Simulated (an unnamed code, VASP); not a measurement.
**BaS in two plane-wave programs**

Aim: how closely do two programs agree when they are given the same cell, functional and k mesh? The cell comes out of the VASP series on this material, whose earlier steps may have relaxed, scaled or displaced it; both programs get it as it stands.

Main program and level: unnamed code; plane waves, with VASP 6.6.1 beside it; relaxation of cell and atoms at PBEsol with D3(BJ).

### 1. Set-up

Symmetry: Fm-3m, No. 225, cubic system. The conventional cell has a = 6.289 Å, b = 6.289 Å, c = 6.289 Å, α = 90.00°, β = 90.00°, γ = 90.00°. Nearest to Ba lie 6 S at 3.14 Å. Nearest to S lie 6 Ba at 3.14 Å. Farther neighbours and most contacts between anions are not listed.

### 2. The unnamed code: relaxation of cell and atoms, PBEsol with D3(BJ)

The unnamed code runs on its default PAW (the set named soft_2) files.

The relaxed volume is the usual yardstick between codes: its relative difference is about their pressure difference at one cell divided by the bulk modulus.

The input, input.yaml:

```yaml
crystal:
  lattice:
    - [0.0, 3.1445315789, 3.1445315789]
    - [3.1445315789, 0.0, 3.1445315789]
    - [3.1445315789, 3.1445315789, 0.0]
  atoms:
    - { symbol: Ba, position: [0.0, 0.0, 0.0] }
    - { symbol: S, position: [0.5, 0.5, 0.5] }
hamiltonian:
  xc: pbesol
  pseudopotentials: { kind: paw }
  dispersion: d3bj
kpoints:
  mp_grid: { grid: [6, 6, 6] }
scf:
  occupations: { method: gaussian, width: 0.03 }
relax:
  f_tol: 0.01
  max_steps: 60
  cell: { stress_tol: 0.05 }
output:
  forces: true
  stress: true
  write_density: true
  write_potential: true
  elf: true
  volumetric_format: npy
```

Command:

```sh
$ dft run input.yaml --threads 4 --pin off --max-ram 9216MiB --backend cpu --events-out ev --progress --plain --runs-dir out
```

Numbers of over 12 decimals in the logs are rounded to 6 here.

Output:

```text
Engine: dft, x86_64-unknown-linux-gnu
Pseudopotentials: kind: paw
Pseudopotential: Ba, paw, valence charge 10, recommended cutoff 420 eV (normal), Ba.paw
Pseudopotential: S, paw, valence charge 6, recommended cutoff 420 eV (normal), S.paw
Functional definition: PBEsol
  exchange = pbesol_x
  correlation = pbesol_c
Crystal: 2 atoms, lattice volume = 62.187 Å³
Basis set: ecut = 420 eV, 1243 PW (Γ), exchange–correlation on 60×60×60 points (8 copies of the dense FFT grid, shifted against one another)
Bands: 12, of which v1, the nominal top of the filled ones, is band 8 counted from 1 (7 counted from 0)
Symmetry: 48 space group operations
Space group: Fm-3m (ITA 225), of the structure as read, at distance tolerance 4.0e-5 Å
k-points: 16 of 216
Non-local potential: Ba, projectors of the file, l = 0: 3, l = 1: 2, l = 2: 2, l = 3: 2
Non-local potential: S, projectors of the file, l = 0: 2, l = 1: 2, l = 2: 2
PAW form: soft (Blöchl's): semilocal exchange-correlation on the pseudo side does not see the compensation charge
PAW frozen core: Ba, regenerated for the run's functional, and the local potential with it (the file was generated under x = pbe(κ = 0.804, μ = 0.219515), c = pbe(β = 0.066725))
PAW frozen core: S, regenerated for the run's functional, and the local potential with it (the file was generated under x = pbe(κ = 0.804, μ = 0.219515), c = pbe(β = 0.066725))
PAW one-centre angular grid: Ba, 194 points (default); XC on 64 Gauss nodes
PAW one-centre angular grid: S, 110 points (default); XC on 64 Gauss nodes
Initial density: superposition of atomic densities (neutral atoms: chi_scale 0, normalization atom), corrected by the library's trained network
Initial wavefunctions: pseudopotential atomic-orbital guess
Functional: x = pbesol(κ = 0.804, μ = 0.123457), c = pbesol(β = 0.046)
SCF iter   1: F=—  HF=-6752.433775 eV  |F-HF|=—  |Δ(HF+E_count)|=         —  Δρ=4.58e-3  dr2=2.82e-2  ethr=1.77e-3  ⟨swp⟩=9.3  Hψ=1559  notcnv=0
preconditioner: auto → none  [insulator: Δε(μ)=1.871 eV  Ē_g=11.902 eV  σ=0.030 eV  W_gap=1.00  n_scr=14 (ndim 8)  ℏωp=17.6 eV  f_vac=0.000  D(μ)=0.00/eV (n_scr^D=0)  ε∞_Penn≈3.2]
SCF iter   2: F=—  HF=-6752.425985 eV  |F-HF|=—  |Δ(HF+E_count)|=   7.79e-3  Δρ=1.76e-3  dr2=2.65e-3  ethr=1.77e-4  ⟨swp⟩=3.1  Hψ=496  notcnv=0
SCF iter   3: F=—  HF=-6752.425191 eV  |F-HF|=—  |Δ(HF+E_count)|=   7.94e-4  Δρ=5.78e-4  dr2=1.77e-4  ethr=1.65e-5  ⟨swp⟩=2.0  Hψ=296  notcnv=0
SCF iter   4: F=—  HF=-6752.425205 eV  |F-HF|=—  |Δ(HF+E_count)|=   1.44e-5  Δρ=7.38e-5  dr2=2.46e-6  ethr=1.10e-6  ⟨swp⟩=2.0  Hψ=299  notcnv=0
SCF iter   5: F=—  HF=-6752.425192 eV  |F-HF|=—  |Δ(HF+E_count)|=   1.32e-5  Δρ=2.51e-5  dr2=7.11e-7  ethr=1.54e-8  ⟨swp⟩=2.4  Hψ=305  notcnv=0
SCF iter   6: F=-6752.425192 eV  HF=-6752.425192 eV  |F-HF|=2.49e-8  |Δ(HF+E_count)|=   2.16e-7  Δρ=5.55e-6  dr2=3.70e-8  ethr=6.25e-10  ⟨swp⟩=6.9  Hψ=1165  notcnv=0
SCF 1 converged in 6 iterations: F = -6752.425192 eV  dr2 = 3.70e-8
  greatest PAW one-centre occupation: 0.955 electrons in one spin orbital (limit 2), on the Ba atom at site 0 (counted from 0), in its partial waves of l = 0
relax step   1: F+E_penalty+E_count = -6752.42519153 eV  Δ(F+E_penalty+E_count) = +0.000e0 eV  max|allowed force component| = 2.597e-30 eV/Å  Δτ_max = 0.0000 Å  P = -0.733 GPa  Ω = 62.187 Å³  (6 SCF iters, dr2 threshold 1.00e-7 eV, accepted)
[...]
relax step   2: F+E_penalty+E_count = -6752.42693268 eV  Δ(F+E_penalty+E_count) = -1.741e-3 eV  max|allowed force component| = 1.627e-30 eV/Å  Δτ_max = 0.0000 Å  P = +0.334 GPa  Ω = 60.871 Å³  energy of the carried Pulay correction = +1.727e-5 eV  (4 SCF iters, dr2 threshold 2.00e-7 eV, accepted)
[...]
relax step   3: F+E_penalty+E_count = -6752.42733677 eV  Δ(F+E_penalty+E_count) = -4.041e-4 eV  max|allowed force component| = 8.710e-31 eV/Å  Δτ_max = 0.0000 Å  P = -0.009 GPa  Ω = 61.277 Å³  energy of the carried Pulay correction = +1.190e-5 eV  (4 SCF iters, dr2 threshold 2.00e-7 eV, accepted)
[...]
relax step   4: F+E_penalty+E_count = -6752.42732562 eV  Δ(F+E_penalty+E_count) = +1.115e-5 eV  max|allowed force component| = 1.216e-30 eV/Å  Δτ_max = 0.0000 Å  P = -0.009 GPa  Ω = 61.277 Å³  stress off target by 8.93e-3 GPa  SCF on the basis re-selected at this cell (its energy is not comparable with the rows above)  (6 SCF iters)
basis re-selected at this cell: Δ(F+E_penalty+E_count) = +1.115e-5 eV, ΔP = -0.000 GPa vs the last step (what re-selecting the basis moved, of the pressure what is left beyond the Pulay correction that the steps carried, after the strain that the cell walked since its last selection, with what the two solves' SCF thresholds leave and, on support functions, any second-order correction that the steps lacked; it is no m [...]
SCF converged after 6 iterations
Free energy (F): -6752.427326 eV
Harris-Foulkes:  -6752.427326 eV  (|F-HF|=1.82e-12)
Internal energy: -6752.427326 eV  (E = F + TS)
E sigma→0 (E₀):  -6752.427326 eV
Fermi energy:    7.260703 eV
--- Per-component energies (eV) ---
  E_band       = -41.901159
  E_kinetic    = 277.641203
  E_local      = -379.441266  (includes V_loc(G=0)·N_el)
  E_nonlocal   = 86.911388
  E_hartree    = 120.080792
  E_xc         = -264.673378
  E_vxc        = -225.164935  (∫ρ·V_xc dr)
  E_paw        = -5724.719383  (= ΣΔE_a)
  E_vpaw       = -42.009135  (= ΣTr[D̂ρ^β])
  E_aug_tail   = -0.000000  (compensation charges beyond the density's cutoff)
  E_ewald      = -867.798934
  E_disp       = -0.641130  (pairwise vdW)
  E_core_change = 0.213382  (= ΣΔE_core)
  E_smearing   = -0.000000  (= −TS)
  E_closure    = 0.000000  (closes the sum)
  Σ components = -6752.427326   (vs F -6752.427326, Δ=0.00e0)
--- Forces (eV/Å), atoms counted from 1 ---
  atom   1  Ba    -0.00000000    -0.00000000    -0.00000000
  atom   2  S      0.00000000    -0.00000000     0.00000000
  max |Σ_I F_I| component: 2.24e-30 eV/Å
--- Stress (GPa, compression-positive) ---
       -0.008930      -0.000000      -0.000000
       -0.000000      -0.008930      -0.000000
       -0.000000      -0.000000      -0.008930
  P = ⅓ Tr σ = -0.0089 GPa (-0.089 kbar)
--- Band table (eV; the first three rows and the last of 16) ---
  k-point 0: bands = [... 4 lower, -4.0922, 6.2741, 6.2741, 6.2741, 10.0891, 10.1621, 10.1621, 10.1621]
  k-point 1: bands = [... 4 lower, -3.4017, 5.5912, 5.9118, 5.9118, 10.1609, 10.5790, 10.5790, 11.1039]
  k-point 2: bands = [... 4 lower, -2.7568, 4.6277, 5.3571, 5.3571, 10.6914, 11.7134, 11.7134, 12.6097]
  k-point 15: bands = [... 4 lower, -3.3902, 5.3498, 5.8743, 5.9695, 9.3910, 11.8191, 12.7706, 13.5523]
--- Relaxed structure (3 steps of the walk, 3 accepted, 1 SCFs on fresh bases) ---
  F+E_penalty+E_count = -6752.42732562 eV   max|allowed force component| = 1.216e-30 eV/Å   (the final SCF, on the basis selected at the relaxed cell)
  cell:  # Å, volume = 61.2768 Å³
    - [0, 3.129119, 3.129119]
    - [3.129119, 0, 3.129119]
    - [3.129119, 3.129119, 0]
  atoms:
    - { symbol: Ba, position: [0, 0, 0] }
    - { symbol: S, position: [0.5, 0.5, 0.5] }
```

It took 8.6 s on 4 threads of Intel Xeon Platinum 8259CL at 2.50GHz (Skylake/Cascade Lake), shared host; peak memory 0.42 GiB.

### 3. VASP: relaxation of cell and atoms, PBEsol with D3(BJ)

The same cell, functional, mesh and smearing now go to VASP, with its own data sets and cutoff.

Lines of VASP's logs that name or quote its potential files are left out.

The input, INCAR:

```
SYSTEM = BaS
PREC = Accurate
ENCUT = 450
EDIFF = 1E-06
NELM = 100
ISMEAR = 0
SIGMA = 0.03
LREAL = .FALSE.
ALGO = Normal
GGA = PS
IVDW = 12
NBANDS = 14
LORBIT = 11
LWAVE = .FALSE.
LCHARG = .FALSE.
KPAR = 2
IBRION = 2
NSW = 50
ISIF = 3
EDIFFG = -0.01
```

The input, POSCAR:

```
BaS
1.0
    0.0000000000      3.1445315789      3.1445315789
    3.1445315789      0.0000000000      3.1445315789
    3.1445315789      3.1445315789      0.0000000000
Ba S
1 1
Direct
    0.0000000000      0.0000000000      0.0000000000
    0.5000000000      0.5000000000      0.5000000000
```

The input, KPOINTS:

```
Automatic mesh
0
Gamma
6 6 6
0 0 0
```

Potentials, in the order of the species: Ba_sv and S (PBE family, release 64).

Command:

```sh
$ mpirun -np 2 vasp_std
```

Output:

```text
[banner, memory and clock lines left out]
running    2 mpi-ranks, on    1 nodes
 distrk:  each k-point on    1 cores,    2 groups
 distr:  one band on    1 cores,    1 groups

 POSCAR found type information on POSCAR BaS
 POSCAR found :  2 types and       2 ions
|                                                                             |
|               ----> ADVICE to this user running VASP <----                  |
|                                                                             |
|     You enforced a specific xc type in the INCAR file but a different       |
|     [... a line on the potential file left out ...]
|     I HOPE YOU KNOW WHAT YOU ARE DOING!                                     |
|                                                                             |

 LDA part: xc-table for (Slater+PW92), standard interpolation
 POSCAR, INCAR and KPOINTS ok, starting setup
 FFT: planning ... GRIDC
 FFT: planning ... GRID_SOFT
 FFT: planning ... GRID
 WAVECAR not read
 entering main loop
       N       E                     dE             d eps       ncg     rms          rms(c)
DAV:   1     0.748529598699E+02    0.74853E+02   -0.64565E+03   448   0.898E+02
DAV:   2    -0.679476816828E+01   -0.81648E+02   -0.74441E+02   610   0.168E+02
DAV:   3    -0.110458873905E+02   -0.42511E+01   -0.42205E+01   584   0.408E+01
DAV:   4    -0.111289590836E+02   -0.83072E-01   -0.83045E-01   600   0.592E+00
DAV:   5    -0.111305596403E+02   -0.16006E-02   -0.16005E-02   604   0.666E-01    0.495E+00
DAV:   6    -0.107114226064E+02    0.41914E+00   -0.65420E-01   544   0.483E+00    0.343E+00
DAV:   7    -0.107025587960E+02    0.88638E-02   -0.16260E-01   578   0.222E+00    0.181E+00
DAV:   8    -0.107069662717E+02   -0.44075E-02   -0.20235E-02   496   0.933E-01    0.193E-01
DAV:   9    -0.107064821249E+02    0.48415E-03   -0.36674E-03   562   0.397E-01    0.110E-01
DAV:  10    -0.107068574618E+02   -0.37534E-03   -0.49810E-04   504   0.163E-01    0.328E-02
DAV:  11    -0.107068614424E+02   -0.39805E-05   -0.77164E-05   580   0.585E-02    0.102E-02
DAV:  12    -0.107068626706E+02   -0.12282E-05   -0.64867E-06   516   0.160E-02    0.994E-03
DAV:  13    -0.107068624928E+02    0.17774E-06   -0.35862E-07   398   0.421E-03
   1 F= -.11337823E+02 E0= -.11337823E+02  d E =-.113378E+02
 curvature:   0.00 expect dE= 0.000E+00 dE for cont linesearch  0.000E+00
 trial: gam= 0.00000 g(F)=  0.582E-61 g(S)=  0.892E-09 ort = 0.000E+00 (trialstep = 0.100E+01)
 search vector abs. value=  0.992E-09
 reached required accuracy - stopping structural energy minimisation
```

Parts of OUTCAR (step 3):

```text
ion  position               nearest neighbor table
   1  0.000  0.000  0.000-   2 3.14   2 3.14   2 3.14   2 3.14   2 3.14   2 3.14
   2  0.500  0.500  0.500-   1 3.14   1 3.14   1 3.14   1 3.14   1 3.14   1 3.14

  LATTYP: Found a face centered cubic cell.
 ALAT       =     6.2890631578

 Subroutine GETGRP returns: Found 48 space group operations
 (whereof 48 operations were pure point group operations)

The static configuration has the point symmetry O_h .

 Found     16 irreducible k-points:

   k-points           NKPTS =     16   k-points in BZ     NKDIM =     16   number of bands    NBANDS=     14

   dimension x,y,z NGX =    32 NGY =   32 NGZ =   32
   dimension x,y,z NGXF=    64 NGYF=   64 NGZF=   64

   ENCUT  =  450.0 eV  33.07 Ry    5.75 a.u.   7.69  7.69  7.69*2*pi/ulx,y,z

   NELECT =      16.0000    total number of electrons

 k-points in reciprocal lattice and weights: Automatic mesh
   0.00000000  0.00000000  0.00000000       0.005
   0.16666667  0.00000000  0.00000000       0.037
   0.33333333  0.00000000  0.00000000       0.037
   0.50000000  0.00000000  0.00000000       0.019
   0.16666667  0.16666667  0.00000000       0.028
   0.33333333  0.16666667  0.00000000       0.111
   0.50000000  0.16666667  0.00000000       0.111
  -0.33333333  0.16666667  0.00000000       0.111
  -0.16666667  0.16666667  0.00000000       0.056
[...]
-0.33333333  0.33333333  0.16666667       0.111
  -0.33333333  0.50000000  0.16666667       0.056

 average (electrostatic) potential at core
       1 -36.2025       2 -87.5780

 E-fermi :   1.7555

 k-point     1 :       0.0000    0.0000    0.0000
  band No.  band energies     occupation
    ...
      4      -9.3396      2.00000
      5      -8.8343      2.00000
      6       1.5929      2.00000
      7       1.5929      2.00000
      8       1.5929      2.00000
      9       5.2289      0.00000
     10       5.3721      0.00000
     11       5.3721      0.00000
     12       5.3721      0.00000
     13       6.3782      0.00000
    ...

 k-point     2 :       0.1667    0.0000    0.0000
  band No.  band energies     occupation
    ...
      4      -9.3510      2.00000
      5      -8.2077      2.00000
      6       0.8807      2.00000
      7       1.2067      2.00000
      8       1.2067      2.00000
      9       5.4184      0.00000
     10       5.8082      0.00000
     11       5.8082      0.00000
     12       6.2527      0.00000
     13       7.2264      0.00000
    ...

 k-point     3 :       0.3333    0.0000    0.0000
  band No.  band energies     occupation
    ...
      4      -9.3734      2.00000
      5      -7.5799      2.00000
      6      -0.1084      2.00000
      7       0.6261      2.00000
      8       0.6261      2.00000
      9       6.0030      0.00000
     10       6.9753      0.00000
     11       6.9753      0.00000
     12       7.7497      0.00000
     13       9.1174      0.00000
    ...

 Edisp (eV)   -0.63096

  Total       0.00011     0.00011     0.00011    -0.00000     0.00000    -0.00000
  in kB       0.00286     0.00286     0.00286    -0.00000     0.00000    -0.00000
  external pressure =        0.00 kB  Pullay stress =        0.00 kB

  energy-cutoff  :      450.00
  volume of cell :       62.19
      direct lattice vectors                 reciprocal lattice vectors
     0.000000000  3.144531579  3.144531579    -0.159006195  0.159006195  0.159006195
     3.144531579  0.000000000  3.144531579     0.159006195 -0.159006195  0.159006195
     3.144531579  3.144531579  0.000000000     0.159006195  0.159006195 -0.159006195

 POSITION                                       TOTAL-FORCE (eV/Angst)
 -----------------------------------------------------------------------------------
      0.00000      0.00000      0.00000        -0.000000     -0.000000      0.000000
      3.14453      3.14453      3.14453         0.000000      0.000000     -0.000000
 -----------------------------------------------------------------------------------
    total drift:                                0.000000     -0.000000     -0.000000

  FREE ENERGIE OF THE ION-ELECTRON SYSTEM (eV)
  ---------------------------------------------------
  free  energy   TOTEN  =       -11.3378225616 eV

  energy  without entropy=      -11.3378225616  energy(sigma->0) =      -11.33782256

 reached required accuracy - stopping structural energy minimisation

 total charge
# of ion       s       p       d       tot
------------------------------------------
    1        2.010   5.608   0.307   7.925
    2        1.318   2.417   0.000   3.735
--------------------------------------------------
tot          3.328   8.025   0.307  11.660

[... 3 further parts left out ...]
```

CONTCAR:

```
BaS
   1.00000000000000
     0.0000000000000000    3.1445315789000001    3.1445315789000001
     3.1445315789000001    0.0000000000000000    3.1445315789000001
     3.1445315789000001    3.1445315789000001    0.0000000000000000
  Ba              S
     1     1
Direct
     0.0000000000000000    0.0000000000000000    0.0000000000000000
     0.5000000000000000    0.5000000000000000    0.5000000000000000
```

Harder data sets than Ba_sv exist (the GW ones), and pressures, volumes and forces can shift noticeably with them.

### 4. Differences

Known differences besides the PAW data sets themselves: both relaxations stop at a tolerance, which leaves soft axes loose, and VASP keeps its plane-wave basis; the cutoff is 420 eV in the unnamed code and 450 eV in VASP; the unnamed code makes its cores anew for this functional, VASP keeps those of its PBE data sets; VASP leaves aspherical gradient terms in its spheres out (LASPH is not set), the unnamed code keeps them; the unnamed code adds a Pulay correction to the stress that steers its cell, VASP none. Total energies have different zeros and are not compared.

The two programs side by side:

| quantity | unnamed code | VASP | difference |
| --- | --- | --- | --- |
| volume (Å³) | 61.28 | 62.19 | -1.46 % |
| edge a after relaxation, in the typed setting (Å) | 4.425 | 4.447 | -0.49 % |

The walks stopped with -0.01 GPa left in the unnamed code and 0.00 GPa in VASP; each walk ends within a tolerance, so the volume difference is uncertain by about these residues over the bulk modulus, most in soft cells.

A further unnamed-code single point at VASP's end cell gives -0.73 GPa where VASP has 0.00 GPa.

### 5. Outcome

| Property | Result |
| --- | --- |
| difference in volume (relaxation of cell and atoms, PBEsol with D3(BJ)) | -1.5 % |

**Reading.** The difference in volume is -1.5 % (relaxation of cell and atoms, PBEsol with D3(BJ)), beyond the 1.2 % picked in this series as the mark of a large difference, as far as the stopping tolerances let one tell. A pressure difference of -0.73 GPa at VASP's end cell goes with -1.5 % of volume. Differences of this kind measure data sets and numerical settings, not the functional's error against experiment.

[Lines on the potential files, build, host, timing and source positions are cut from VASP's logs without a mark.]

[Logs are printed without paths, hosts, clocks, repeated set-up lines and the standing remarks that a program may print on its own settings, such as how far it seeks lower states.]

[Hosts, paths, dates, database ids (printed as entryN), source tags and the programs' standing remarks are cut or masked in the printed files.]
